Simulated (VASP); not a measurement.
# SBr: vacancies and antisites compared, part 2 of 23

Wanted: a map of the native defects of SBr, all in one supercell and at one level. The start is a cell from a database of measured crystal structures.

VASP 6.6.1, plane waves and PAW; the level of theory is named at each step.

So far. Step 2 (The host at zero pressure): The run ended after 27 ionic steps, 0.076 eV below its first step, once forces and stress met EDIFFG = -0.02. Step 2 (The host at zero pressure): An edge changed by 4 % against the database cell. The relaxed cell has a, b, c = 13.795, 6.559, 4.965 Å (conventional setting).

### Step 3. Relax the host again, on a new basis

Level of this step: PBEsol; plane waves and PAW (Br, S) (VASP).

The volume changed by more than 5 %, so the plane waves of the start no longer fit; a second relaxation removes that error.

File INCAR:

```
SYSTEM = SBr
PREC = Accurate
ENCUT = 350
EDIFF = 1E-06
NELM = 120
ISMEAR = 0
SIGMA = 0.05
LREAL = .FALSE.
ALGO = Normal
GGA = PS
NBANDS = 34
LORBIT = 11
LWAVE = .FALSE.
LCHARG = .FALSE.
KPAR = 4
NCORE = 2
IBRION = 2
NSW = 30
ISIF = 3
EDIFFG = -0.02
POTIM = 0.4
```

File POSCAR:

```
SBr
1.0
   13.7953304268      0.0000000000      0.0000000000
    0.0000000000      3.2794227530      2.4823722714
    0.0000000000     -3.2794227530      2.4823722714
Br S
4 4
Direct
    0.6661570968      0.4350971855      0.5537602020
    0.3338429032      0.5537602020      0.4350971855
    0.8338429032      0.9350971855      0.0537602020
    0.1661570968      0.0537602020      0.9350971855
    0.5459795545      0.6940367539      0.9161058586
    0.4540204455      0.9161058586      0.6940367539
    0.9540204455      0.1940367539      0.4161058586
    0.0459795545      0.4161058586      0.1940367539
```

File KPOINTS:

```
Automatic mesh
0
Gamma
2 5 5
0 0 0
```

The projector-augmented-wave data sets are Br and S (PBE family, release 64).

The run is started by

```sh
mpirun -np 8 vasp_std
```

Log:

```text
[banner, memory and clock lines left out]
running    8 mpi-ranks, on    1 nodes
 distrk:  each k-point on    2 cores,    4 groups
 distr:  one band on    2 cores,    1 groups

 POSCAR found type information on POSCAR BrS
 POSCAR found :  2 types and       8 ions
 [... a notice as in an earlier step ...]

 LDA part: xc-table for (Slater+PW92), standard interpolation
 POSCAR, INCAR and KPOINTS ok, starting setup
 FFT: planning ... GRIDC
 FFT: planning ... GRID_SOFT
 FFT: planning ... GRID
 WAVECAR not read
 entering main loop
       N       E                     dE             d eps       ncg     rms          rms(c)
DAV:   1     0.284469853799E+03    0.28447E+03   -0.17786E+04  1224   0.948E+02
DAV:   2    -0.298058089451E+01   -0.28745E+03   -0.28184E+03  1646   0.204E+02
DAV:   3    -0.253899805595E+02   -0.22409E+02   -0.22254E+02  1556   0.652E+01
DAV:   4    -0.256871689487E+02   -0.29719E+00   -0.29675E+00  1408   0.907E+00
DAV:   5    -0.256936187758E+02   -0.64498E-02   -0.64463E-02  1482   0.127E+00    0.257E+01
DAV:   6    -0.252674378575E+02    0.42618E+00   -0.37111E-01  1438   0.311E+00    0.158E+01
DAV:   7    -0.251652114425E+02    0.10223E+00   -0.59716E-01  1432   0.343E+00    0.125E+00
DAV:   8    -0.251560198971E+02    0.91915E-02   -0.69880E-02  1294   0.133E+00    0.720E-01
DAV:   9    -0.251559250609E+02    0.94836E-04   -0.33956E-03  1448   0.261E-01    0.457E-01
DAV:  10    -0.251555113894E+02    0.41367E-03   -0.95183E-04  1476   0.142E-01    0.196E-01
DAV:  11    -0.251554910540E+02    0.20335E-04   -0.42138E-04  1462   0.908E-02    0.468E-02
DAV:  12    -0.251554957547E+02   -0.47007E-05   -0.26847E-05  1428   0.252E-02    0.240E-02
DAV:  13    -0.251554981796E+02   -0.24249E-05   -0.33667E-06  1062   0.856E-03    0.124E-02
DAV:  14    -0.251554987500E+02   -0.57039E-06   -0.83655E-07   702   0.479E-03
   1 F= -.25155499E+02 E0= -.25155499E+02  d E =-.251555E+02
 curvature:   0.00 expect dE= 0.000E+00 dE for cont linesearch  0.000E+00
 trial: gam= 0.00000 g(F)=  0.211E-04 g(S)=  0.165E-04 ort = 0.000E+00 (trialstep = 0.100E+01)
 search vector abs. value=  0.376E-04
 reached required accuracy - stopping structural energy minimisation
```

Run time: 6 s. Hardware: 8 MPI ranks of Intel Xeon 6975P-C (Granite Rapids), shared host; peak memory 1.5 GiB; 43 s of CPU time.

From OUTCAR (step 3):

```text
  LATTYP: Found a base centered orthorhombic cell.
 ALAT       =     4.9647445428
 B/A-ratio  =     1.3210841866
 C/A-ratio  =     2.7786586617

 Found     18 irreducible k-points:

   ENCUT  =  350.0 eV  25.72 Ry    5.07 a.u.  21.04  6.27  6.27*2*pi/ulx,y,z

   NELECT =      52.0000    total number of electrons

 E-fermi :   1.3225

 k-point     1 :       0.0000    0.0000    0.0000
  band No.  band energies     occupation
    ...
     22       0.0040      2.00000
     23       0.3111      2.00000
     24       0.4775      2.00000
     25       0.4917      2.00000
     26       0.7191      2.00000
     27       2.8004      0.00000
     28       2.8430      0.00000
     29       2.9660      0.00000
     30       3.2599      0.00000
     31       4.9592      0.00000
    ...

 k-point     2 :       0.5000    0.0000    0.0000
  band No.  band energies     occupation
    ...
     22      -0.0107      2.00000
     23       0.2336      2.00000
     24       0.2336      2.00000
     25       0.7332      2.00000
     26       0.7332      2.00000
     27       2.8146      0.00000
     28       2.8146      0.00000
     29       3.1207      0.00000
     30       3.1207      0.00000
     31       4.9654      0.00000
    ...

  Total        0.0454093     -0.0219047     -0.0295762      0.0000000      0.0000000      0.0000000
  in kB        0.3239132     -0.1562503     -0.2109728      0.0000000      0.0000000      0.0000000
  external PRESSURE =      -0.0144366 kB  Pullay stress =       0.0000000 kB

 POSITION                                       TOTAL-FORCE (eV/Angst)
 -----------------------------------------------------------------------------------
      9.18986     -0.38915      2.45471        -0.007496     -0.005111     -0.000646
      4.60547      0.38915      2.45471         0.007496      0.005111     -0.000646
     11.50314      2.89028      2.45471         0.007496     -0.005111     -0.000646
      2.29219     -2.89028      2.45471        -0.007496      0.005111     -0.000646
      7.53197     -0.72826      3.99697        -0.007302      0.000571      0.000646
      6.26336      0.72826      3.99697         0.007302     -0.000571      0.000646
     13.16103     -0.72826      1.51460         0.007302      0.000571      0.000646
      0.63430      0.72826      1.51460        -0.007302     -0.000571      0.000646
 -----------------------------------------------------------------------------------
    total drift:                               -0.000000     -0.000000      0.000581

  FREE ENERGIE OF THE ION-ELECTRON SYSTEM (eV)
  ---------------------------------------------------
  free  energy   TOTEN  =       -25.1554987500 eV

  energy  without entropy=      -25.1554987500  energy(sigma->0) =      -25.15549875

 total charge
# of ion       s       p       d       tot
------------------------------------------
    1        1.625   3.118   0.030   4.773
    2        1.625   3.118   0.030   4.773
    3        1.625   3.118   0.030   4.773
    4        1.625   3.118   0.030   4.773
    5        1.388   2.192   0.000   3.580
    6        1.388   2.192   0.000   3.580
    7        1.388   2.192   0.000   3.580
    8        1.388   2.192   0.000   3.580
--------------------------------------------------
tot         12.055  21.238   0.120  33.412

[... 6 parts as in an earlier step ...]

[... 7 further parts left out ...]
```

CONTCAR:

```
SBr
   1.00000000000000
    13.7953304267999997    0.0000000000000000    0.0000000000000000
     0.0000000000000000    3.2794227530000000    2.4823722714000001
     0.0000000000000000   -3.2794227530000000    2.4823722714000001
  Br              S
     4     4
Direct
     0.6661570967999992    0.4350971854999983    0.5537602019999994
     0.3338429032000008    0.5537602019999994    0.4350971854999983
     0.8338429032000008    0.9350971854999983    0.0537602019999994
     0.1661570967999992    0.0537602019999994    0.9350971854999983
     0.5459795545000006    0.6940367539000007    0.9161058585999982
     0.4540204454999994    0.9161058585999982    0.6940367539000007
     0.9540204454999994    0.1940367539000007    0.4161058585999982
     0.0459795545000006    0.4161058585999982    0.1940367539000007
```

Little changed from the start: no atom moved by 0.005 Å and no cell edge by 0.1 %.

Numbers from this step:

```
electronic cycles : 14
Fermi energy      : 1.323 eV
```

The start already met the threshold, so nothing moved.

(Part 2 of 23 ends here.)

[Lines on the potential files, build, host, timing and source positions are cut from VASP's logs without a mark.]

[Logs are printed without paths, hosts, clocks, repeated set-up lines and the standing remarks that a program may print on its own settings, such as how far it seeks lower states.]

[Hosts, paths, dates, database ids (printed as entryN), source tags and the programs' standing remarks are cut or masked in the printed files.]

[In band tables of VASP the shares of atoms and orbitals are scaled to a sum of 1 inside the atoms' spheres.]

[Runs that stopped without an error message from VASP are left out.]
